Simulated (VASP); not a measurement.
# Mesh, vacuum, cutoff and functional for a single sheet of Te2Mo, part 4 of 4

Aim: find which settings matter for a slab model of a single sheet of Te2Mo, and what they cost.

VASP 6.6.1, plane waves and PAW; the level of theory is named at each step.

So far, highest filled level below the vacuum (eV): step 2 (the base run, PBEsol) 5.00; step 11 (a lower cutoff, ENCUT 210, PBEsol) 5.00; step 12 (a lower cutoff, ENCUT 280, PBEsol) 5.00; step 14 (another smearing width, SIGMA 0.4, PBEsol) 5.00; step 15 (another level, functional LDA, disp none) 5.20.

## Step 17: Another level, functional RPBE, disp none

This step: RPBE, no spin polarisation; plane waves and PAW (Te, Mo) (VASP 6.6.1).

Input file INCAR:

```
SYSTEM = Te2Mo
PREC = Normal
ENCUT = 350
EDIFF = 1E-06
NELM = 120
ISMEAR = 0
SIGMA = 0.05
LREAL = .FALSE.
ALGO = Normal
GGA = RP
NBANDS = 15
LORBIT = 11
LWAVE = .FALSE.
LCHARG = .FALSE.
KPAR = 4
IDIPOL = 3
LDIPOL = .TRUE.
DIPOL = 0.5 0.5 0.5
LVHAR = .TRUE.
LVACPOTAV = .TRUE.
```

Input file POSCAR:

```
Te2Mo
1.0
    3.5602328140      0.0000000000      0.0000000000
   -1.7801164070      3.0832520600      0.0000000000
    0.0000000000      0.0000000000     18.5799740004
Te Mo
2 1
Direct
    0.3333333330      0.6666666670      0.5963395860
    0.3333333330      0.6666666670      0.4036604140
    0.0000000000      0.0000000000      0.5000000000
```

Input file KPOINTS:

```
Automatic mesh
0
Gamma
9 9 1
0 0 0
```

The projector-augmented-wave data sets are Te and Mo (PBE family, release 64).

Run with:

```bash
$ mpirun -np 4 vasp_std
```

Output:

```text
[... set-up lines as in an earlier step ...]
 entering main loop
       N       E                     dE             d eps       ncg     rms          rms(c)
DAV:   1     0.910156153785E+02    0.91016E+02   -0.48989E+03   360   0.646E+02
DAV:   2    -0.956250612407E+01   -0.10058E+03   -0.95709E+02   612   0.138E+02
DAV:   3    -0.172878304142E+02   -0.77253E+01   -0.76145E+01   472   0.453E+01
DAV:   4    -0.174612502696E+02   -0.17342E+00   -0.17320E+00   487   0.836E+00
[...]
DAV:  20    -0.168093048806E+02   -0.14034E-04   -0.14101E-06   340   0.447E-03    0.705E-04
DAV:  21    -0.168093058853E+02   -0.10047E-05   -0.63163E-08   348   0.130E-03    0.655E-04
DAV:  22    -0.168093062664E+02   -0.38110E-06   -0.23720E-08   285   0.747E-04
 [... a notice as in an earlier step ...]

   1 F= -.16809306E+02 E0= -.16809306E+02  d E =-.814206E-13
```

Run time: 13 s. Hardware: 4 MPI ranks of AMD EPYC 7R43, shared host; peak memory 0.53 GiB; 50 s of CPU time.

OUTCAR, selected parts (step 17):

```text
  Total        0.8271531      0.8271531      1.1147179      0.0000000      0.0000000      0.0000000
  in kB        6.4977641      6.4977641      8.7567513      0.0000000      0.0000000      0.0000000
  external PRESSURE =       7.2507599 kB  Pullay stress =       0.0000000 kB

 POSITION                                       TOTAL-FORCE (eV/Angst)
 -----------------------------------------------------------------------------------
     -0.00000      2.05550     11.07997        -0.000000      0.000000      0.328389
     -0.00000      2.05550      7.50000        -0.000000     -0.000000     -0.328389
      0.00000      0.00000      9.28999         0.000000     -0.000000      0.000000
 -----------------------------------------------------------------------------------
    total drift:                                0.000005     -0.000003     -0.000000

  FREE ENERGIE OF THE ION-ELECTRON SYSTEM (eV)
  ---------------------------------------------------
  free  energy   TOTEN  =       -16.8093062664 eV

  energy  without entropy=      -16.8093062664  energy(sigma->0) =      -16.80930627

[... 2 parts as in an earlier step ...]

[... 1 further part left out ...]
[key lines of the parts left out:]
E-fermi :  -0.2902
```

Against the base run its depth below the vacuum changes by -0.18 eV.

## Step 18: Another level, functional optB88-vdW, disp nonlocal

This step: optB88-vdW, no spin polarisation; plane waves and PAW (Te, Mo) (VASP 6.6.1).

INCAR, as its differences from that of step 17:

```diff
@@ -9,3 +9,8 @@
 ALGO = Normal
-GGA = RP
+GGA = BO
+AGGAC = 0
+LUSE_VDW = .TRUE.
+PARAM1 = 0.1833333333
+PARAM2 = 0.22
+LASPH = .TRUE.
 NBANDS = 15
```

POSCAR is that of step 17.

KPOINTS is that of step 17.

Run with:

```bash
$ mpirun -np 4 vasp_std
```

Output:

```text
[banner, memory and clock lines left out]
running    4 mpi-ranks, on    1 nodes
[...]
|                                                                             |
|               ----> ADVICE to this user running VASP <----                  |
|                                                                             |
|     You have switched on vdW-DFT.                                           |
|     This routine was written and supplied by Jiri Klimes. We recommend      |
|     that you carefully read and cite the following publications:            |
|       J. Klimes, D.R. Bowler, A. Michelides                                 |
|          J. Phys.: Cond Matt. 22 022201 (2010)                              |
|       J. Klimes, D.R. Bowler, A. Michelides                                 |
|          Phys. Rev. B. 83, 195131 (2011)                                    |
|     and references therein.                                                 |
|                                                                             |

 [... a notice as in an earlier step ...]

 LDA part: xc-table for (Slater+PW92), standard interpolation
 POSCAR, INCAR and KPOINTS ok, starting setup
[...]
entering main loop
       N       E                     dE             d eps       ncg     rms          rms(c)
DAV:   1     0.963761278521E+02    0.96376E+02   -0.48778E+03   360   0.644E+02
DAV:   2    -0.430439441437E+01   -0.10068E+03   -0.96010E+02   629   0.137E+02
DAV:   3    -0.117569293756E+02   -0.74525E+01   -0.73815E+01   486   0.446E+01
DAV:   4    -0.119052701908E+02   -0.14834E+00   -0.14825E+00   480   0.794E+00
[...]
DAV:  23    -0.112584103893E+02    0.30257E-05   -0.82287E-07   296   0.533E-03    0.176E-04
DAV:  24    -0.112584091780E+02    0.12113E-05   -0.37834E-07   323   0.400E-03    0.109E-04
DAV:  25    -0.112584085947E+02    0.58334E-06   -0.21160E-07   355   0.313E-03
 [... a notice as in an earlier step ...]

   1 F= -.11258409E+02 E0= -.11258409E+02  d E =-.404159E-13
```

Wall time 98 s (4 MPI ranks); peak memory 1.2 GiB.

Parts of OUTCAR (step 18):

```text
  Total        0.3679079      0.3679079      1.0263324      0.0000000     -0.0000000      0.0000000
  in kB        2.8901284      2.8901284      8.0624322      0.0000000     -0.0000000      0.0000000
  external PRESSURE =       4.6142297 kB  Pullay stress =       0.0000000 kB

 POSITION                                       TOTAL-FORCE (eV/Angst)
 -----------------------------------------------------------------------------------
     -0.00000      2.05550     11.07997        -0.000000     -0.000000      0.298252
     -0.00000      2.05550      7.50000         0.000000      0.000000     -0.298252
      0.00000      0.00000      9.28999        -0.000000      0.000000     -0.000000
 -----------------------------------------------------------------------------------
    total drift:                                0.000018     -0.000010     -0.000000

  FREE ENERGIE OF THE ION-ELECTRON SYSTEM (eV)
  ---------------------------------------------------
  free  energy   TOTEN  =       -11.2584085947 eV

  energy  without entropy=      -11.2584085947  energy(sigma->0) =      -11.25840859

[... 2 parts as in an earlier step ...]

[... 1 further part left out ...]
[key lines of the parts left out:]
E-fermi :  -0.5970
```

Against the base run its depth below the vacuum changes by +0.19 eV.

## Step 19: Another level, functional r2SCAN, disp none

This step: r2SCAN, no spin polarisation; plane waves and PAW (Te, Mo) (VASP 6.6.1).

INCAR, as its differences from that of step 18:

```diff
@@ -9,7 +9,3 @@
 ALGO = Normal
-GGA = BO
-AGGAC = 0
-LUSE_VDW = .TRUE.
-PARAM1 = 0.1833333333
-PARAM2 = 0.22
+METAGGA = R2SCAN
 LASPH = .TRUE.
```

POSCAR is that of step 18.

KPOINTS is that of step 18.

Run with:

```bash
$ mpirun -np 4 vasp_std
```

Output:

```text
[banner, memory and clock lines left out]
running    4 mpi-ranks, on    1 nodes
[...]
[... a notice as in an earlier step ...]

 LDA part: xc-table for (None), standard interpolation
 POSCAR, INCAR and KPOINTS ok, starting setup
[...]
entering main loop
       N       E                     dE             d eps       ncg     rms          rms(c)
DAV:   1     0.296089213059E+02    0.29609E+02   -0.49813E+03   360   0.653E+02
DAV:   2    -0.729418570268E+02   -0.10255E+03   -0.98211E+02   621   0.141E+02
DAV:   3    -0.803421192838E+02   -0.74003E+01   -0.73216E+01   472   0.451E+01
DAV:   4    -0.804819713272E+02   -0.13985E+00   -0.13971E+00   478   0.785E+00
[...]
DAV:  19    -0.777900530522E+02   -0.16405E-04   -0.22956E-06   387   0.120E-02    0.910E-04
DAV:  20    -0.777900555154E+02   -0.24632E-05   -0.42321E-07   321   0.584E-03    0.695E-04
DAV:  21    -0.777900561271E+02   -0.61171E-06   -0.18333E-07   292   0.426E-03
 [... a notice as in an earlier step ...]

   1 F= -.77790056E+02 E0= -.77790056E+02  d E =-.363986E-12
```

Run time: 51 s. Hardware: 4 MPI ranks; peak memory 0.56 GiB; 3.3 min of CPU time.

OUTCAR, selected parts (step 19):

```text
  Total       -0.1554069     -0.1554069     -0.1968535      0.0000000      0.0000000      0.0000000
  in kB       -1.2208109     -1.2208109     -1.5463977      0.0000000      0.0000000      0.0000000
  external PRESSURE =      -1.3293398 kB  Pullay stress =       0.0000000 kB

 POSITION                                       TOTAL-FORCE (eV/Angst)
 -----------------------------------------------------------------------------------
     -0.00000      2.05550     11.07997         0.000000      0.000000     -0.042388
     -0.00000      2.05550      7.50000         0.000000     -0.000000      0.042388
      0.00000      0.00000      9.28999        -0.000000      0.000000      0.000000
 -----------------------------------------------------------------------------------
    total drift:                               -0.000001      0.000001     -0.000000

  FREE ENERGIE OF THE ION-ELECTRON SYSTEM (eV)
  ---------------------------------------------------
  free  energy   TOTEN  =       -77.7900561271 eV

  energy  without entropy=      -77.7900561271  energy(sigma->0) =      -77.79005613

[... 2 parts as in an earlier step ...]

[... 1 further part left out ...]
[key lines of the parts left out:]
E-fermi :  -0.5199
```

Against the base run its depth below the vacuum changes by +0.06 eV.

## Step 20: Comparing the runs

Times are for 4 MPI ranks of AMD EPYC 7R43, shared host. The series side by side:

| no. | functional | highest filled level below the vacuum (eV) | time | memory (GiB) |
| --- | --- | --- | --- | --- |
| 1 | LDA | 5.205 | 11 s | 0.5 |
| 2 | PBE | 4.925 | 12 s | 0.55 |
| 3 | RPBE | 4.817 | 13 s | 0.53 |
| 4 | optB88-vdW | 5.187 | 98 s | 1.2 |
| 5 | r2SCAN | 5.063 | 51 s | 0.56 |

## Step 21: With spin orbit coupling

This step: PBEsol, spin-orbit coupling, no spin polarisation; plane waves and PAW (Te, Mo) (VASP 6.6.1).

For heavy elements spin-orbit coupling shifts the highest filled levels.

INCAR, as its differences from that of step 19:

```diff
@@ -9,5 +9,10 @@
 ALGO = Normal
-METAGGA = R2SCAN
+GGA = PS
+LNONCOLLINEAR = .TRUE.
+MAGMOM = 0 0 0 0 0 0 0 0 0
+NBANDS = 30
+GGA_COMPAT = .FALSE.
 LASPH = .TRUE.
-NBANDS = 15
+LSORBIT = .TRUE.
+LMAXMIX = 4
 LORBIT = 11
```

POSCAR is that of step 19.

KPOINTS is that of step 19.

Run with:

```bash
$ mpirun -np 4 vasp_ncl
```

Output:

```text
[... set-up lines as in an earlier step ...]
 entering main loop
       N       E                     dE             d eps       ncg     rms          rms(c)
DAV:   1     0.903796906757E+02    0.90380E+02   -0.47351E+03  1140   0.645E+02
DAV:   2    -0.103413780145E+02   -0.10072E+03   -0.95479E+02  1656   0.145E+02
DAV:   3    -0.202930373803E+02   -0.99517E+01   -0.97823E+01  1522   0.500E+01
DAV:   4    -0.206241817739E+02   -0.33114E+00   -0.33013E+00  1544   0.106E+01
[...]
DAV:  23    -0.198147356847E+02   -0.28882E-05   -0.88868E-08   900   0.102E-03    0.211E-04
DAV:  24    -0.198147370795E+02   -0.13947E-05   -0.47589E-08   934   0.643E-04    0.119E-04
DAV:  25    -0.198147375522E+02   -0.47273E-06   -0.23542E-08   780   0.433E-04
 [... a notice as in an earlier step ...]

   1 F= -.19814738E+02 E0= -.19814738E+02  d E =-.123990E-10  mag=    -0.0000    -0.0000    -0.0000
```

It took 86 s on 4 MPI ranks; peak memory 1.3 GiB.

OUTCAR, selected parts (step 21):

```text
  Total       -1.7337632     -1.7337632     -0.7618928      0.0000000      0.0000000      0.0000000
  in kB      -13.6197088    -13.6197087     -5.9851070      0.0000000      0.0000000      0.0000000
  external PRESSURE =     -11.0748415 kB  Pullay stress =       0.0000000 kB

 POSITION                                       TOTAL-FORCE (eV/Angst)
 -----------------------------------------------------------------------------------
     -0.00000      2.05550     11.07997         0.000000     -0.000000     -0.198462
     -0.00000      2.05550      7.50000         0.000000     -0.000000      0.198462
      0.00000      0.00000      9.28999        -0.000000      0.000000      0.000000
 -----------------------------------------------------------------------------------
    total drift:                                0.000004     -0.000002      0.000000

  FREE ENERGIE OF THE ION-ELECTRON SYSTEM (eV)
  ---------------------------------------------------
  free  energy   TOTEN  =       -19.8147375522 eV

  energy  without entropy=      -19.8147375522  energy(sigma->0) =      -19.81473755

 magnetization (x)
# of ion       s       p       d       tot
------------------------------------------
    1       -0.000   0.000   0.000   0.000
    2        0.000  -0.000   0.000  -0.000
    3       -0.000  -0.000   0.000   0.000
--------------------------------------------------
tot         -0.000   0.000   0.000   0.000

 magnetization (y)
# of ion       s       p       d       tot
------------------------------------------
    1        0.000   0.000   0.000   0.000
    2        0.000   0.000   0.000   0.000
    3        0.000   0.000   0.000   0.000
--------------------------------------------------
tot          0.000   0.000   0.000   0.000

 magnetization (z)
# of ion       s       p       d       tot
------------------------------------------
    1        0.000   0.000  -0.000  -0.000
    2       -0.000   0.000  -0.000  -0.000
    3        0.000  -0.000   0.000   0.000
--------------------------------------------------
tot         -0.000   0.000   0.000   0.000

[... 1 part as in an earlier step ...]

[... 2 further parts left out ...]
[key lines of the parts left out:]
E-fermi :  -0.3897
```

LASPH is switched on together with spin-orbit coupling, so the change from the scalar run holds both.

This step gave:

```
electronic cycles                                 : 25
free energy (TOTEN)                               : -19.81 eV
Fermi energy                                      : -0.3897 eV
vacuum levels                                     : 4.265, 4.265 eV
ionisation potentials of the upper and lower face : 4.862, 4.862 eV
electron affinities of the upper and lower face   : 3.951, 3.951 eV
highest filled level below the vacuum             : 4.862 eV
gap on the k-mesh                                 : 0.9112 eV
least direct gap on the k-mesh                    : 0.9112 eV
```

The spin moment in the PAW sphere vanishes on all atoms.

Against the base run its depth below the vacuum changes by -0.14 eV.

## Step 22: All levels side by side

Times are for 4 MPI ranks of AMD EPYC 7R43, shared host. Results by setting:

| no. | run | electronic cycles | bands | irreducible k-points | free energy (TOTEN) (eV) | pressure (GPa) | time | memory (GiB) |
| --- | --- | --- | --- | --- | --- | --- | --- | --- |
| 1 | base run | 23 | 15 | 12 | -19.60 | -1.146 | 13 s | 0.54 |
| 2 | series over the cutoff | 22 | 15 | 12 | -19.58 | -1.486 | 8.4 s | 0.43 |
| 3 | series over the cutoff | 22 | 15 | 12 | -19.59 | -1.150 | 11 s | 0.49 |
| 4 | series over the smearing | 23 | 15 | 12 | -19.60 | -1.146 | 13 s | 0.56 |
| 5 | series over the smearing | 23 | 15 | 12 | -19.60 | -1.141 | 14 s | 0.57 |
| 6 | with spin orbit coupling | 25 | 30 | 19 | -19.81 | -1.107 | 86 s | 1.3 |

## Step 23: All runs together

This step: slab, study of settings, base PBEsol; plane waves and PAW (VASP 6.6.1).

No new run; the numbers come from the runs before.

This step gave:

```
highest filled level below the vacuum : 5.001 eV
```

Energies of other functionals are not comparable and are left out. All runs:

```
change from the base run  level below the vacuum (eV)  shift (eV)  energy change (meV/atom)  core seconds
                    base                        5.001           0                         0            52
              mesh 3 x 3                        4.838      -0.164                     -42.2          19.2
              mesh 6 x 6                        5.001           0                       0.7            44
            mesh 12 x 12                        5.001           0                         0          71.2
              vacuum 5 A                            -           -                        31            20
              vacuum 8 A                            -           -                       0.6          27.2
             vacuum 24 A                        5.001           0                       0.1          79.2
           cutoff 210 eV                        4.995      -0.006                       4.5          33.6
           cutoff 280 eV                        5.001      -0.001                       1.7            44
        smearing 0.02 eV                        5.001           0                         0          53.6
         smearing 0.4 eV                        5.002           0                       0.7          55.2
                     LDA                        5.205       0.204                         -          42.4
                     PBE                        4.925      -0.076                         -          49.6
                    RPBE                        4.817      -0.184                         -          53.6
              optB88-vdW                        5.187       0.186                         -           392
                  r2SCAN                        5.063       0.062                         -           204
     spin-orbit coupling                        4.862      -0.139                         -           344
```

## Step 24: Outcome

```yaml
highest_filled_level_below_the_vacuum: 5.00 eV
```

In words: The base run puts the highest filled level 5.00 eV below the vacuum at the upper face. Among the meshes tried the largest shift is -0.16 eV (mesh 3 x 3, at 0.37 times the cost). The vacuum widths shift it by about 0.01 eV or less. The lower cutoffs shift it by about 0.01 eV or less. The smearing widths shift it by about 0.01 eV or less. With vacuum 5 A and vacuum 8 A no flat vacuum forms, so no level is given there, and the line on vacuum widths holds for the others alone. The functionals span 0.39 eV, from RPBE to LDA. The program warns that it found no field-free region at its default tolerance, also in runs whose level could not be checked against a flat part of the potential; that adds doubt to those levels. The thickness of the slab was not varied, and the small cell can't reconstruct. The run with spin-orbit coupling also switches on LASPH, which the base run lacks. Costs come from a shared host, and the base run also writes a finer density of states, so small ratios mean little. All runs hold the atoms as cut and share one family of PAW data sets, so relaxation and each functional's own lattice are left out. LASPH is on in the runs with optB88-vdW and r2SCAN and off in those with LDA, PBE, PBEsol and RPBE, so these rows differ in more than the functional.

[Lines on the potential files, build, host, timing and source positions are cut from VASP's logs without a mark.]

[Logs are printed without paths, hosts, clocks, repeated set-up lines and the standing remarks that a program may print on its own settings, such as how far it seeks lower states.]

[Hosts, paths, dates, database ids (printed as entryN), source tags and the programs' standing remarks are cut or masked in the printed files.]

[Runs that stopped without an error message from VASP are left out.]

[In band tables of VASP the shares of atoms and orbitals are scaled to a sum of 1 inside the atoms' spheres.]
